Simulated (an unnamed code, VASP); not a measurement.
**C (Graphite) in two plane-wave programs**

One calculation is typed for both programs; each brings its own data sets. How far apart do they land? The structure shown comes from an earlier run, which isn't shown and may have moved the atoms alone.

Program: the unnamed code. Level of theory: plane waves, with VASP 6.6.1 beside it; LDA. Results are calculated unless marked as measured.

### 1. The starting structure

Symmetry: P6_3/mmc, No. 194, hexagonal system. Conventional cell: a = 2.443 Å, b = 2.443 Å, c = 6.699 Å, α = 90.00°, β = 90.00°, γ = 120.00°. Nearest to C lie 3 C at 1.41 Å. Nearest to C lie 3 C at 1.41 Å.

### 2. The unnamed code: elastic constants, LDA

The unnamed code runs on its default PAW (the set named soft_2) files.

Elastic constants are differences of stresses under small strains, so they test the stress and the mesh.

input.yaml reads:

```yaml
crystal:
  lattice:
    - [2.4431905219, 0.0, 0.0]
    - [-1.221595261, 2.1158650583, 0.0]
    - [0.0, 0.0, 6.6986302217]
  atoms:
    - { symbol: C, position: [0.0, 0.0, 0.75] }
    - { symbol: C, position: [0.0, 0.0, 0.25] }
    - { symbol: C, position: [0.3333333333, 0.6666666667, 0.75] }
    - { symbol: C, position: [0.6666666667, 0.3333333333, 0.25] }
kpoints:
  mp_grid: { grid: [4, 4, 4] }
hamiltonian:
  xc: lda
scf:
  occupations: { method: methfessel_paxton, width: 0.25 }
output:
  forces: true
  stress: true
  eigenvalues: true
elastic:
  mode: relaxed_ion
  stencil: two_point
  amplitude: 0.01
```

The run is started by

```sh
$ dft run input.yaml --threads 4 --pin off --max-ram 16384MiB --backend cpu --events-out ev --progress --plain --runs-dir out
```

Numbers of over 12 decimals in the logs are rounded to 6 here.

The program printed:

```text
Engine: dft, aarch64-unknown-linux-gnu
Pseudopotentials: kind: paw
Pseudopotential: C, paw, valence charge 4, recommended cutoff 420 eV (normal), C.paw
Functional definition: SPW92
  exchange = slater_x
  correlation = pw_c
Crystal: 4 atoms, lattice volume = 34.628 Å³
Basis set: ecut = 420 eV, 653 PW (Γ)
Bands: 12, of which v1, the nominal top of the filled ones, is band 8 counted from 1 (7 counted from 0)
Symmetry: 24 space group operations
Space group: P63/mmc (ITA 194), of the structure as read, at distance tolerance 3.3e-5 Å
k-points: 12 of 64
Non-local potential: C, projectors of the file, l = 0: 2, l = 1: 2, l = 2: 1
PAW form: soft (Blöchl's): semilocal exchange-correlation on the pseudo side does not see the compensation charge
PAW frozen core: C, regenerated for the run's functional, and the local potential with it (the file was generated under x = pbe(κ = 0.804, μ = 0.219515), c = pbe(β = 0.066725))
PAW one-centre angular grid: C, 110 points (default); XC on 64 Gauss nodes
Initial density: superposition of atomic densities (neutral atoms: chi_scale 0, normalization atom), corrected by the library's trained network
Initial wavefunctions: pseudopotential atomic-orbital guess
Functional: x = slater, c = lda
SCF iter   1: F=—  HF=-972.000974 eV  |F-HF|=—  |Δ(HF+E_count)|=         —  Δρ=6.12e-3  dr2=4.21e-3  ethr=1.77e-3  ⟨swp⟩=4.2  Hψ=742  notcnv=0
preconditioner: auto → none  [insulator: Δε(μ)=3.465 eV  Ē_g=15.727 eV  σ=0.250 eV  W_gap=1.00  n_scr=4 (ndim 8)  ℏωp=25.2 eV  f_vac=0.000  D(μ)=-0.00/eV (n_scr^D=0)  ε∞_Penn≈3.6]
SCF iter   2: F=—  HF=-972.000647 eV  |F-HF|=—  |Δ(HF+E_count)|=   3.26e-4  S|Δr|=    0.00e0  Δρ=2.97e-3  dr2=1.01e-3  ethr=2.63e-5  ⟨swp⟩=1.8  Hψ=282  notcnv=0
SCF iter   3: F=—  HF=-972.000544 eV  |F-HF|=—  |Δ(HF+E_count)|=   1.03e-4  S|Δr|=    0.00e0  Δρ=1.12e-3  dr2=3.68e-4  ethr=6.34e-6  ⟨swp⟩=2.8  Hψ=259  notcnv=0
SCF iter   4: F=—  HF=-972.000443 eV  |F-HF|=—  |Δ(HF+E_count)|=   1.01e-4  S|Δr|=    0.00e0  Δρ=8.13e-5  dr2=1.72e-6  ethr=2.30e-6  ⟨swp⟩=2.1  Hψ=219  notcnv=0
SCF iter   5: F=—  HF=-972.000439 eV  |F-HF|=—  |Δ(HF+E_count)|=   3.78e-6  S|Δr|=    0.00e0  Δρ=2.67e-5  dr2=1.75e-7  ethr=1.07e-8  ⟨swp⟩=2.0  Hψ=240  notcnv=0
SCF iter   6: F=—  HF=-972.000439 eV  |F-HF|=—  |Δ(HF+E_count)|=   3.87e-8  S|Δr|=    0.00e0  Δρ=7.27e-6  dr2=1.10e-8  ethr=1.09e-9  ⟨swp⟩=2.8  Hψ=241  notcnv=0
SCF iter   7: F=—  HF=-972.000439 eV  |F-HF|=—  |Δ(HF+E_count)|=  3.32e-10  S|Δr|=    0.00e0  Δρ=5.96e-7  dr2=6.24e-11  ethr=6.89e-11  ⟨swp⟩=2.6  Hψ=256  notcnv=0
SCF iter   8: F=—  HF=-972.000439 eV  |F-HF|=—  |Δ(HF+E_count)|=  2.52e-11  S|Δr|=    0.00e0  Δρ=9.01e-8  dr2=1.39e-12  ethr=3.90e-13 (applied; sched 1.00e-12)  ⟨swp⟩=2.6  Hψ=244  notcnv=0
SCF iter   9: F=-972.000439 eV  HF=-972.000439 eV  |F-HF|=2.27e-13  |Δ(HF+E_count)|=    0.00e0  S|Δr|=    0.00e0  Δρ=2.09e-8  dr2=9.62e-14  ethr=1.00e-12  ⟨swp⟩=5.1  Hψ=539  notcnv=0
SCF 1 converged in 9 iterations: F = -972.000439 eV  dr2 = 9.62e-14
  greatest PAW one-centre occupation: 0.669 electrons in one spin orbital (limit 2), on the C atom at site 1 (counted from 0), in its partial waves of l = 0
Crystal: 4 atoms, lattice volume = 34.282 Å³
Basis set: ecut = 420 eV, 649 PW (Γ)
Symmetry: 8 space group operations
k-points: 21 of 64
Initial density: handed on by an earlier stage of this run
Initial wavefunctions: pseudopotential atomic-orbital guess (no wavefunctions were taken with the density)
iter 1 solved again at ethr=4.90e-5 eV; its pass at ethr=3.10e-3 eV (dr2=7.83e-3 eV) is discarded
SCF iter   1: F=—  HF=-971.991198 eV  |F-HF|=—  |Δ(HF+E_count)|=         —  Δρ=5.97e-3  dr2=8.03e-3  ethr=4.90e-5  ⟨swp⟩=1.9  Hψ=1722  notcnv=0
preconditioner: auto → none  [insulator: Δε(μ)=3.440 eV  Ē_g=15.851 eV  σ=0.250 eV  W_gap=1.00  n_scr=4 (ndim 8)  ℏωp=25.4 eV  f_vac=0.000  D(μ)=-0.00/eV (n_scr^D=0)  ε∞_Penn≈3.6]
SCF iter   2: F=—  HF=-971.987775 eV  |F-HF|=—  |Δ(HF+E_count)|=   3.42e-3  S|Δr|=    0.00e0  Δρ=2.23e-3  dr2=9.98e-4  ethr=4.90e-5  ⟨swp⟩=2.0  Hψ=410  notcnv=0
SCF iter   3: F=—  HF=-971.987349 eV  |F-HF|=—  |Δ(HF+E_count)|=   4.25e-4  S|Δr|=    0.00e0  Δρ=1.99e-4  dr2=4.75e-6  ethr=6.23e-6  ⟨swp⟩=3.0  Hψ=466  notcnv=0
SCF iter   4: F=—  HF=-971.987348 eV  |F-HF|=—  |Δ(HF+E_count)|=   1.30e-6  S|Δr|=    0.00e0  Δρ=1.65e-5  dr2=5.44e-8  ethr=2.97e-8  ⟨swp⟩=2.7  Hψ=407  notcnv=0
SCF iter   5: F=—  HF=-971.987350 eV  |F-HF|=—  |Δ(HF+E_count)|=   2.44e-6  S|Δr|=    0.00e0  Δρ=1.31e-5  dr2=4.97e-8  ethr=3.40e-10  ⟨swp⟩=2.0  Hψ=420  notcnv=0
SCF iter   6: F=—  HF=-971.987350 eV  |F-HF|=—  |Δ(HF+E_count)|=   1.30e-8  S|Δr|=    0.00e0  Δρ=1.70e-6  dr2=6.61e-10  ethr=3.11e-10  ⟨swp⟩=2.0  Hψ=392  notcnv=0
SCF iter   7: F=—  HF=-971.987350 eV  |F-HF|=—  |Δ(HF+E_count)|=  6.62e-11  S|Δr|=    0.00e0  Δρ=3.37e-7  dr2=1.10e-11  ethr=4.13e-12  ⟨swp⟩=2.2  Hψ=423  notcnv=0
[...]
SCF iter   4: F=—  HF=-972.000267 eV  |F-HF|=—  |Δ(HF+E_count)|=  2.06e-10  S|Δr|=    0.00e0  Δρ=3.05e-6  dr2=1.35e-8  ethr=8.48e-11  ⟨swp⟩=2.3  Hψ=472  notcnv=0
SCF iter   5: F=—  HF=-972.000267 eV  |F-HF|=—  |Δ(HF+E_count)|=   3.82e-9  S|Δr|=    0.00e0  Δρ=7.23e-7  dr2=5.08e-11  ethr=8.45e-11  ⟨swp⟩=2.0  Hψ=385  notcnv=0
[...]
relax step   3: F+E_penalty+E_count = -972.00026691 eV  Δ(F+E_penalty+E_count) = -2.433e-9 eV  max|allowed force component| = 6.245e-5 eV/Å  Δτ_max = 0.0001 Å  (7 SCF iters, accepted)
[...]
relax step   4: F+E_penalty+E_count = -972.00026691 eV  Δ(F+E_penalty+E_count) = +3.729e-11 eV  max|allowed force component| = 1.755e-5 eV/Å  Δτ_max = 0.0000 Å  (6 SCF iters, accepted)
iter 1 solved again at ethr=1.00e-12 eV; its pass at ethr=3.10e-3 eV (dr2=1.02e-14 eV) is discarded
SCF iter   1: F=—  HF=-972.000267 eV  |F-HF|=—  |Δ(HF+E_count)|=         —  Δρ=2.56e-9  dr2=1.03e-15  ethr=1.00e-12  ⟨swp⟩=1.3  Hψ=1853  notcnv=0
SCF iter   2: F=-972.000267 eV  HF=-972.000267 eV  |F-HF|=1.14e-13  |Δ(HF+E_count)|=  4.55e-13  S|Δr|=    0.00e0  Δρ=1.09e-9  dr2=3.60e-16  ethr=1.00e-12  ⟨swp⟩=4.6  Hψ=1017  notcnv=0
SCF 23 converged in 2 iterations: F = -972.000267 eV  dr2 = 3.60e-16
SCF converged after 9 iterations
Stability not checked: this state was not tested for a lower state beside it, because cold or Methfessel-Paxton smearing, or corrected tetrahedra, fill the levels in a way that the test cannot read (fill_not_monotonic; see scf.lower_state_search)
Free energy (F): -972.000439 eV
Harris-Foulkes:  -972.000439 eV  (|F-HF|=2.27e-13)
Internal energy: -972.000439 eV  (E = F + TS)
E sigma→0 (E₀):  -972.000439 eV
Fermi energy:    6.624670 eV
Step filling:    the computed levels leave a gap of 3.4622 eV = 13.8 smearing widths at the electron count; against every level under it full and every level over it empty, smearing changes F+E_penalty+E_count by +2.23e-20 meV and its σ→0 estimate by -5.18e-19 meV
--- Per-component energies (eV) ---
  E_band       = -35.585981
  E_kinetic    = 366.603272
  E_local      = -620.155190  (includes V_loc(G=0)·N_el)
  E_nonlocal   = 114.238120
  E_hartree    = 186.001403
  E_xc         = -190.722699
  E_vxc        = -237.151649  (∫ρ·V_xc dr)
  E_paw        = -367.943704  (= ΣΔE_a)
  E_vpaw       = -31.123376  (= ΣTr[D̂ρ^β])
  E_aug_tail   = 0.000038  (compensation charges beyond the density's cutoff)
  E_ewald      = -460.273010
  E_core_change = 0.251330  (= ΣΔE_core)
  E_smearing   = 0.000000  (= −TS)
  E_closure    = 0.000000  (closes the sum)
  Σ components = -972.000439   (vs F -972.000439, Δ=0.00e0)
--- Forces (eV/Å), atoms counted from 1 ---
  atom   1  C     -0.00000000     0.00000000     0.00000000
  atom   2  C      0.00000000     0.00000000     0.00000000
  atom   3  C      0.00000000    -0.00000000     0.00000000
  atom   4  C     -0.00000000     0.00000000     0.00000000
  max |Σ_I F_I| component: 7.40e-17 eV/Å
--- Stress (GPa, compression-positive) ---
       -0.001759       0.000000       0.000000
        0.000000      -0.001759       0.000000
        0.000000       0.000000      -0.005527
  P = ⅓ Tr σ = -0.0030 GPa (-0.030 kbar)
--- Band table (eV; the first three rows and the last of 12) ---
  k-point 0: bands = [... 4 lower, 3.9320, 3.9320, 3.9497, 3.9497, 10.7230, 15.3929, 15.3929, 15.4457]
  k-point 1: bands = [... 4 lower, 3.9349, 3.9349, 3.9474, 3.9474, 11.4805, 15.4005, 15.4005, 15.4381]
  k-point 2: bands = [... 4 lower, 3.9418, 3.9418, 3.9418, 3.9418, 13.3917, 13.3917, 15.4196, 15.4196]
  k-point 11: bands = [... 4 lower, -2.1362, -2.1362, 4.0895, 4.0895, 9.7840, 9.7840, 17.1408, 17.1408]
--- Elastic constants: 3 strain directions × 2 members + reference (group order 24) ---
  dense FFT box of the reference and of every strained cell: 18×18×48
  strains applied: 11, 33, 23; error gains: componentwise 1.00 (the most a stress slope's error grows in a printed constant), spectral 1.41 (1 for all six strains in a standard setting)
  C = ∂σ_k/∂η_j (tension-positive GPa; Voigt order 11 22 33 23 13 12):
      1111.181    193.450     -3.468      0.000      0.000      0.000
       193.450   1111.181     -3.468      0.000      0.000      0.000
        -3.552     -3.552     29.775      0.000      0.000      0.000
         0.000      0.000      0.000      4.551      0.000      0.000
         0.000      0.000      0.000      0.000      4.551      0.000
         0.000     -0.000      0.000      0.000      0.000    458.866
  reference stress σ⁰ (GPa):      0.002      0.002      0.006     -0.000     -0.000     -0.000
  C* (energy form; C + prestress term) asymmetry max|C*_kj − C*_jk| = 8.012e-2 GPa — a small one proves nothing (zero by symmetry where the batch's group is 432, −43m or m−3m); a large one is finite-difference/SCF noise where every solve meets its electron count
  moduli (Voigt/Reuss/Hill, GPa): K = 291.67/28.17/159.92   G = 231.31/10.23/120.77   E = 289.44   ν = 0.198
  mechanically stable: yes (min eigenvalue of sym C = 4.55 GPa)
  harmonic check of the ions' relaxations: strain 23: 1 pair too noisy to judge: this check cannot speak for C14 to C64 (a tighter `scf.convergence.dr2_threshold` may let it)
  the stresses are not corrected for the forces that the relaxations left standing (`elastic.f_tol`)
  strain η (Voigt 11):  stress-route row diagonal C_11 = 1111.18 GPa, energy-path curvature d²(F+E_count+ΔE)/dδ²/Ω₀ = 1112.26 GPa
         δ    σ_11 (GPa)             F (eV)   n_scf  n_hpsi   n_pw
    -1.000e-2     -11.4095        -971.9878382       2    2843    680   relax 4 steps, max|allowed force component| 2.96e-6 eV/Å
     1.000e-2      10.8141        -971.9887461       2    2806    696   relax 4 steps, max|allowed force component| 4.53e-6 eV/Å
  strain η (Voigt 33):  stress-route row diagonal C_33 = 29.77 GPa, energy-path curvature d²(F+E_count+ΔE)/dδ²/Ω₀ = 32.82 GPa
         δ    σ_33 (GPa)             F (eV)   n_scf  n_hpsi   n_pw
    -1.000e-2      -0.3070        -971.9995561       8    3309    688   relax 0 steps, max|allowed force component| 1.11e-16 eV/Å
     1.000e-2       0.2885        -971.9997646       7    2871    696   relax 0 steps, max|allowed force component| 3.61e-16 eV/Å
  strain η (Voigt 23):  stress-route row diagonal C_44 = 4.55 GPa, energy-path curvature d²(F+E_count+ΔE)/dδ²/Ω₀ = 5.19 GPa
         δ    σ_23 (GPa)             F (eV)   n_scf  n_hpsi   n_pw
    -1.000e-2      -0.0455        -972.0002669       2    3246    690   relax 4 steps, max|allowed force component| 1.89e-5 eV/Å
     1.000e-2       0.0455        -972.0002669       2    3222    690   relax 4 steps, max|allowed force component| 1.75e-5 eV/Å
```

It took 3.2 s on 4 threads of Arm Neoverse V2, shared host; peak memory 0.27 GiB.

[end of part 1 of 2]

[Lines on the potential files, build, host, timing and source positions are cut from VASP's logs without a mark.]

[Logs are printed without paths, hosts, clocks, repeated set-up lines and the standing remarks that a program may print on its own settings, such as how far it seeks lower states.]

[Hosts, paths, dates, database ids (printed as entryN), source tags and the programs' standing remarks are cut or masked in the printed files.]

[VASP runs that did not converge can be left out without a line of their own.]
